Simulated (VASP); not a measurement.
# SnH5CN2Cl3 (Amm2) in VASP: settings compared, part 2 of 2

VASP 6.6.1.

## 3. Single point, PBE-based global hybrid with 15 % exact exchange

File POSCAR:

```
SnH5CN2Cl3
1.0
    6.0404870000      0.0000000000      0.0000000000
    0.0000000000      3.8591910000      4.1538850000
    0.0000000000     -3.8591910000      4.1538850000
Sn H C N Cl
1 5 1 2 3
Direct
    0.5000000000      0.3722510000      0.3722510000
    0.2054960000      0.7255080000      0.7255080000
    0.7945040000      0.7255080000      0.7255080000
    0.3296830000      0.9161760000      0.9161760000
    0.6703170000      0.9161760000      0.9161760000
    0.0000000000      0.0533220000      0.0533220000
    0.0000000000      0.9217170000      0.9217170000
    0.1910860000      0.8475810000      0.8475810000
    0.8089140000      0.8475810000      0.8475810000
    0.5000000000      0.8558120000      0.3512150000
    0.5000000000      0.3512150000      0.8558120000
    0.0000000000      0.3939510000      0.3939510000
```

File INCAR.step1:

```
PREC = Accurate
ENCUT = 520
EDIFF = 1E-5
ISMEAR = 0
SIGMA = 0.01
LREAL = False
LASPH = True
NELM = 80
ALGO = Normal
ISIF = 2
LWAVE = True
LCHARG = False
GGA = PE
NBANDS = 39
LUSENCCL = False
```

File INCAR.step2:

```
PREC = Accurate
ENCUT = 520
EDIFF = 1E-6
ISMEAR = 0
SIGMA = 0.01
LREAL = False
LASPH = True
NELM = 80
ALGO = Normal
ISIF = 2
LWAVE = False
LCHARG = False
GGA = PE
LHFCALC = True
AEXX = 0.15
PRECFOCK = Fast
ISTART = 1
NBANDS = 39
LUSENCCL = False
```

File KPOINTS:

```
regular mesh
0
Gamma
  2 2 2
```

Potentials or basis: VASP PAW PBE potentials, release 64 (Sn_d, H, C, N, Cl).

The run is started by

```console
cat potpaw_PBE.64/Sn_d/POTCAR potpaw_PBE.64/H/POTCAR potpaw_PBE.64/C/POTCAR potpaw_PBE.64/N/POTCAR potpaw_PBE.64/Cl/POTCAR > POTCAR
cp INCAR.step1 INCAR
mpirun -np 1 vasp_std > vasp.out
cp INCAR.step2 INCAR
mpirun -np 1 vasp_std > vasp.out
```

OUTCAR:

```text
PREC = Accurate
   ENCUT = 520
   EDIFF = 1E-6
   ISMEAR = 0
   LREAL = False
   LASPH = True
   NELM = 80
   ISIF = 2
   GGA = PE
   LHFCALC = True
   AEXX = 0.15
   PRECFOCK = Fast
   ISTART = 1

 ion  position               nearest neighbor table
   1  0.500  0.372  0.372-  10 2.74  11 2.74  11 2.94  10 2.94  12 3.03  12 3.03
   2  0.205  0.726  0.726-   8 1.02
   3  0.795  0.726  0.726-   9 1.02
   4  0.330  0.916  0.916-   8 1.01
   5  0.670  0.916  0.916-   9 1.01
   6  0.000  0.053  0.053-   7 1.09
   7  0.000  0.922  0.922-   6 1.09   8 1.31   9 1.31
   8  0.191  0.848  0.848-   4 1.01   2 1.02   7 1.31
   9  0.809  0.848  0.848-   5 1.01   3 1.02   7 1.31
  10  0.500  0.856  0.351-   1 2.74   1 2.94
  11  0.500  0.351  0.856-   1 2.74   1 2.94
  12  0.000  0.394  0.394-   1 3.03   1 3.03

  LATTYP: Found a base centered orthorhombic cell.
 ALAT       =     7.7183820000
 B/A-ratio  =     1.0763616001
 C/A-ratio  =     0.7826105264

  Lattice vectors:

 A1 = (   0.0000000000,   3.8591910000,  -4.1538850000)
 A2 = (   0.0000000000,   3.8591910000,   4.1538850000)
 A3 = (   6.0404870000,   0.0000000000,   0.0000000000)

Analysis of symmetry for initial positions (statically):
=====================================================================
 Subroutine PRICEL returns:
 Original cell was already a primitive cell.

 Routine SETGRP: Setting up the symmetry group for a
 base centered orthorhombic supercell.

 Subroutine GETGRP returns: Found  4 space group operations
 (whereof  4 operations were pure point group operations)
 out of a pool of  8 trial point group operations.

The static configuration has the point symmetry C_2v.

Analysis of symmetry for dynamics (positions and initial velocities):
=====================================================================
[... 146 lines left out ...]
   ENCUTFOCK=  -1.0 apply spherical cutoff to Coloumb kernel
   IVDW    =     0    specifies the selected vdW correction
   LEPSILON=     F    determine dielectric tensor
   LRPA    =     F    only Hartree local field effects (RPA)
 non-spin polarized calculation
 Gauss-broadening in eV      SIGMA  =   0.01
  energy-cutoff  :      520.00
  volume of cell :      193.67
 maximum number of plane-waves:      5268
 NGX is ok and might be reduce to    48
  NGX = 28; NGY = 24; NGZ = 24

 number of electron      53.9999998 magnetization

 Free energy of the ion-electron system (eV)
  ---------------------------------------------------
  ext. energy  EPLUGINS =         0.00000000
  ---------------------------------------------------
  free energy    TOTEN  =       -67.30876615 eV

  energy without entropy =      -67.30876615  energy(sigma->0) =      -67.30876615

 E-fermi :   1.0276     XC(G=0):  -6.8573

 val. band max:        0.9602864258   @ k =   0.5000   0.5000   0.5000
 cond. band min:       3.1017206339   @ k =   0.5000   0.5000   0.5000
 fundamental gap:      2.1414342081
 Fermi energy:         1.0276178000

 k-point     1 :       0.0000    0.0000    0.0000
  band No.  band energies     occupation
      1     -22.0911      2.00000
      2     -22.0727      2.00000
      3     -22.0617      2.00000
      4     -22.0611      2.00000
      5     -22.0593      2.00000
      6     -21.1293      2.00000
[... 241 lines left out ...]
     38       9.9088      0.00000
     39      10.3616      0.00000

------------------------ aborting loop because EDIFF is reached ----------------------------------------

  FORCE on cell =-STRESS in cart. coord.  units (eV):
  Direction    XX          YY          ZZ          XY          YZ          ZX
  --------------------------------------------------------------------------------------
  -------------------------------------------------------------------------------------
  Total       -0.6177722      0.8577708      0.5617232      0.0000000      0.0000000      0.0000000
  in kB       -5.1107694      7.0962542      4.6470814      0.0000000      0.0000000      0.0000000
  external PRESSURE =       2.2108554 kB  Pullay stress =       0.0000000 kB

 VOLUME and BASIS-vectors are now :
 -----------------------------------------------------------------------------
  energy-cutoff  :      520.00
  volume of cell :      193.67
      direct lattice vectors                 reciprocal lattice vectors
     6.040487000  0.000000000  0.000000000     0.165549566  0.000000000 -0.000000000
     0.000000000  3.859191000  4.153885000    -0.000000000  0.129560833  0.120369245
     0.000000000 -3.859191000  4.153885000     0.000000000 -0.129560833  0.120369245

 POSITION                                       TOTAL-FORCE (eV/Angst)
 -----------------------------------------------------------------------------------
      3.02024      0.00000      3.09258         0.000000      0.000000      0.275070
      1.24130      0.00000      6.02735        -0.024668      0.000000      0.222735
      4.79919      0.00000      6.02735         0.024668      0.000000      0.222735
      1.99145      0.00000      7.61138        -0.202745      0.000000     -0.114758
      4.04904      0.00000      7.61138         0.202745      0.000000     -0.114758
      0.00000      0.00000      0.44299         0.000000      0.000000     -0.132685
      0.00000      0.00000      7.65741         0.000000      0.000000     -0.244654
      1.15425      0.00000      7.04151        -0.148304      0.000000      0.097497
      4.88623      0.00000      7.04151         0.148304      0.000000      0.097497
      3.02024      1.94734      5.01385         0.000000     -0.127565     -0.225893
      3.02024     -1.94734      5.01385         0.000000      0.127565     -0.225893
      0.00000      0.00000      3.27285         0.000000      0.000000      0.143107
 -----------------------------------------------------------------------------------
    total drift:                                0.000005      0.000015     -0.002850

  FREE ENERGIE OF THE ION-ELECTRON SYSTEM (eV)
  ---------------------------------------------------
  free  energy   TOTEN  =       -67.3087661540 eV

  energy  without entropy=      -67.3087661540  energy(sigma->0) =      -67.30876615
```

OUTCAR.step1:

```text
PREC = Accurate
   ENCUT = 520
   EDIFF = 1E-5
   ISMEAR = 0
   LREAL = False
[... 494 lines left out ...]
      4.88623      0.00000      7.04151         0.018071      0.000000      0.015699
      3.02024      1.94734      5.01385         0.000000     -0.091689     -0.204657
      3.02024     -1.94734      5.01385         0.000000      0.091689     -0.204657
      0.00000      0.00000      3.27285         0.000000      0.000000      0.148581
 -----------------------------------------------------------------------------------
    total drift:                                0.000000      0.000003     -0.001982

  FREE ENERGIE OF THE ION-ELECTRON SYSTEM (eV)
  ---------------------------------------------------
  free  energy   TOTEN  =       -58.1118768305 eV

  energy  without entropy=      -58.1118768305  energy(sigma->0) =      -58.11187683
```

OSZICAR.step1:

```text
N       E                     dE             d eps       ncg     rms          rms(c)
DAV:   1     0.474524359934E+03    0.47452E+03   -0.23328E+04   468   0.137E+03
DAV:   2     0.121245152485E+02   -0.46240E+03   -0.43711E+03   532   0.359E+02
DAV:   3    -0.591684324939E+02   -0.71293E+02   -0.70239E+02   564   0.139E+02
DAV:   4    -0.621042597363E+02   -0.29358E+01   -0.29167E+01   568   0.330E+01
DAV:   5    -0.621935936459E+02   -0.89334E-01   -0.89285E-01   580   0.572E+00    0.127E+01
DAV:   6    -0.584205390713E+02    0.37731E+01   -0.75022E+00   556   0.124E+01    0.663E+00
DAV:   7    -0.581253798089E+02    0.29516E+00   -0.12268E+00   564   0.501E+00    0.384E+00
DAV:   8    -0.581080664418E+02    0.17313E-01   -0.14084E-01   577   0.199E+00    0.766E-01
DAV:   9    -0.581103265073E+02   -0.22601E-02   -0.10517E-02   555   0.584E-01    0.214E-01
DAV:  10    -0.581115566098E+02   -0.12301E-02   -0.24825E-03   542   0.234E-01    0.923E-02
DAV:  11    -0.581118314446E+02   -0.27483E-03   -0.38026E-04   547   0.103E-01    0.335E-02
DAV:  12    -0.581118741368E+02   -0.42692E-04   -0.83610E-05   540   0.476E-02    0.946E-03
DAV:  13    -0.581118768305E+02   -0.26938E-05   -0.10020E-05   418   0.174E-02
   1 F= -.58111877E+02 E0= -.58111877E+02  d E =-.890696E-41
```

Run time: 73 s. Hardware: 1 × NVIDIA H100 80GB with 1 thread of AMD EPYC 7R13 (Zen 3), shared host; peak memory 1.3 GiB.

Results:

```yaml
Free_energy: -67.3088 eV
Pressure: 0.2 GPa
Largest_force: 0.275 eV/Å
Band_gap_on_the_k_mesh: 2.14 eV
```

Forces in eV/Å, atoms in the order of the input:
```
Sn   0.000  0.000  0.275
H   -0.025  0.000  0.223
H    0.025  0.000  0.223
H   -0.203  0.000 -0.115
H    0.203  0.000 -0.115
H    0.000  0.000 -0.133
C    0.000  0.000 -0.245
N   -0.148  0.000  0.097
N    0.148  0.000  0.097
Cl   0.000 -0.128 -0.226
Cl   0.000  0.128 -0.226
Cl   0.000  0.000  0.143
```

Stress tensor (GPa, compression positive):
```
-0.51  0.00  0.00
 0.00  0.71  0.00
 0.00  0.00  0.46
```

Caveat: the k points lie up to 0.56 Å⁻¹ apart; the PAW data sets were made with another functional, which shifts forces and pressure a little; spin-orbit coupling is left out, which moves the levels of the heavy elements. A k mesh can miss the band edges.

## 4. Single point, PBE-based global hybrid with 35 % exact exchange

POSCAR is that of step 3.

File INCAR.step1:

```
SYSTEM = SnH5CN2Cl3
ALGO = Normal
EDIFF = 1E-5
ENCUT = 520
GGA = PE
ISIF = 2
ISMEAR = 0
LASPH = .TRUE.
LCHARG = .FALSE.
LREAL = .FALSE.
LUSENCCL = .FALSE.
LWAVE = .TRUE.
NBANDS = 39
NELM = 100
PREC = Accurate
SIGMA = 0.01
```

File INCAR.step2:

```
SYSTEM = SnH5CN2Cl3
AEXX = 0.35
ALGO = Normal
EDIFF = 1E-6
ENCUT = 520
GGA = PE
ISIF = 2
ISMEAR = 0
ISTART = 1
LASPH = .TRUE.
LCHARG = .FALSE.
LHFCALC = .TRUE.
LREAL = .FALSE.
LUSENCCL = .FALSE.
LWAVE = .FALSE.
NBANDS = 39
NELM = 100
PREC = Accurate
PRECFOCK = Fast
SIGMA = 0.01
```

File KPOINTS:

```
k-points
0
G
  2 2 2
  0 0 0
```

Potentials or basis: VASP PAW PBE potentials, release 64 (Sn_d, H, C, N, Cl).

The run is started by

```console
cat potpaw_PBE.64/Sn_d/POTCAR potpaw_PBE.64/H/POTCAR potpaw_PBE.64/C/POTCAR potpaw_PBE.64/N/POTCAR potpaw_PBE.64/Cl/POTCAR > POTCAR
cp INCAR.step1 INCAR
mpirun -np 1 vasp_std > vasp.out
cp INCAR.step2 INCAR
mpirun -np 1 vasp_std > vasp.out
```

OUTCAR:

```text
SYSTEM = SnH5CN2Cl3
   AEXX = 0.35
   EDIFF = 1E-6
   ENCUT = 520
   GGA = PE
   ISIF = 2
   ISMEAR = 0
   ISTART = 1
   LASPH = .TRUE.
   LHFCALC = .TRUE.
   LREAL = .FALSE.
   NELM = 100
   PREC = Accurate
   PRECFOCK = Fast

 ion  position               nearest neighbor table
   1  0.500  0.372  0.372-  10 2.74  11 2.74  11 2.94  10 2.94  12 3.03  12 3.03
   2  0.205  0.726  0.726-   8 1.02
   3  0.795  0.726  0.726-   9 1.02
[... 472 lines left out ...]
  external PRESSURE =      -9.7842246 kB  Pullay stress =       0.0000000 kB

 VOLUME and BASIS-vectors are now :
 -----------------------------------------------------------------------------
  energy-cutoff  :      520.00
  volume of cell :      193.67
      direct lattice vectors                 reciprocal lattice vectors
     6.040487000  0.000000000  0.000000000     0.165549566  0.000000000 -0.000000000
     0.000000000  3.859191000  4.153885000    -0.000000000  0.129560833  0.120369245
     0.000000000 -3.859191000  4.153885000     0.000000000 -0.129560833  0.120369245

 POSITION                                       TOTAL-FORCE (eV/Angst)
 -----------------------------------------------------------------------------------
      3.02024      0.00000      3.09258         0.000000      0.000000      0.331462
      1.24130      0.00000      6.02735        -0.072314      0.000000      0.505818
      4.79919      0.00000      6.02735         0.072314      0.000000      0.505818
      1.99145      0.00000      7.61138        -0.455793      0.000000     -0.269694
      4.04904      0.00000      7.61138         0.455793      0.000000     -0.269694
      0.00000      0.00000      0.44299         0.000000      0.000000     -0.321621
      0.00000      0.00000      7.65741         0.000000      0.000000     -0.508390
      1.15425      0.00000      7.04151        -0.303011      0.000000      0.196622
      4.88623      0.00000      7.04151         0.303011      0.000000      0.196622
      3.02024      1.94734      5.01385         0.000000     -0.173675     -0.252839
      3.02024     -1.94734      5.01385         0.000000      0.173675     -0.252839
      0.00000      0.00000      3.27285         0.000000      0.000000      0.138734
 -----------------------------------------------------------------------------------
    total drift:                                0.000001      0.000010     -0.005636

  FREE ENERGIE OF THE ION-ELECTRON SYSTEM (eV)
  ---------------------------------------------------
  free  energy   TOTEN  =       -79.7208957791 eV

  energy  without entropy=      -79.7208957791  energy(sigma->0) =      -79.72089578
```

OSZICAR.step1:

```text
N       E                     dE             d eps       ncg     rms          rms(c)
DAV:   1     0.474524359933E+03    0.47452E+03   -0.23328E+04   468   0.137E+03
DAV:   2     0.121245152485E+02   -0.46240E+03   -0.43711E+03   532   0.359E+02
DAV:   3    -0.591684324939E+02   -0.71293E+02   -0.70239E+02   564   0.139E+02
DAV:   4    -0.621042597363E+02   -0.29358E+01   -0.29167E+01   568   0.330E+01
DAV:   5    -0.621935936459E+02   -0.89334E-01   -0.89285E-01   580   0.572E+00    0.127E+01
DAV:   6    -0.584205390713E+02    0.37731E+01   -0.75022E+00   556   0.124E+01    0.663E+00
DAV:   7    -0.581253798089E+02    0.29516E+00   -0.12268E+00   564   0.501E+00    0.384E+00
DAV:   8    -0.581080664418E+02    0.17313E-01   -0.14084E-01   577   0.199E+00    0.766E-01
DAV:   9    -0.581103265073E+02   -0.22601E-02   -0.10517E-02   555   0.584E-01    0.214E-01
DAV:  10    -0.581115566098E+02   -0.12301E-02   -0.24825E-03   542   0.234E-01    0.923E-02
DAV:  11    -0.581118314446E+02   -0.27483E-03   -0.38026E-04   547   0.103E-01    0.335E-02
DAV:  12    -0.581118741368E+02   -0.42692E-04   -0.83610E-05   540   0.476E-02    0.946E-03
DAV:  13    -0.581118768305E+02   -0.26938E-05   -0.10020E-05   418   0.174E-02
   1 F= -.58111877E+02 E0= -.58111877E+02  d E =-.890696E-41
```

Run time: 78 s. Hardware: 1 × NVIDIA H100 80GB with 1 thread of AMD EPYC 7R13 (Zen 3), shared host; peak memory 1.3 GiB.

What came out:

- Free energy: -79.7209 eV
- Pressure: -1.0 GPa
- Largest force: 0.530 eV/Å
- Band gap on the k mesh: 3.36 eV

Forces on the atoms (eV/Å):
```
Sn   0.000  0.000  0.331
H   -0.072  0.000  0.506
H    0.072  0.000  0.506
H   -0.456  0.000 -0.270
H    0.456  0.000 -0.270
H    0.000  0.000 -0.322
C    0.000  0.000 -0.508
N   -0.303  0.000  0.197
N    0.303  0.000  0.197
Cl   0.000 -0.174 -0.253
Cl   0.000  0.174 -0.253
Cl   0.000  0.000  0.139
```

Stress tensor (GPa, compression positive):
```
-2.16  0.00  0.00
 0.00  0.20  0.00
 0.00  0.00 -0.97
```

Caveat: the k points lie up to 0.56 Å⁻¹ apart; the PAW data sets were made with another functional, which shifts forces and pressure a little; spin-orbit coupling is left out, which moves the levels of the heavy elements. A k mesh can miss the band edges.

## 5. Summary

```tsv
level	share of exact exchange	gap on the mesh (eV)	pressure (GPa)	largest force (eV/Å)
PBE-based global hybrid with 5 % exact exchange	0.05	1.54	0.8	0.24
PBE-based global hybrid with 15 % exact exchange	0.15	2.14	0.2	0.28
PBE-based global hybrid with 35 % exact exchange	0.35	3.36	-1.0	0.53
```

Alike in all rows: task single point; potentials or basis VASP PAW PBE potentials, release 64 (Sn_d, H, C, N, Cl); no spin polarisation; cell as given; k mesh 2 × 2 × 2; cutoff (eV) 520; smearing gaussian 0.01 eV.

Caveats: all runs use coarse meshes; the PAW data sets were made with another functional, which shifts forces and pressure a little; spin-orbit coupling is left out, which moves the levels of the heavy elements.

Total energies depend on the potentials used, so only differences within one code and one set of settings carry meaning.
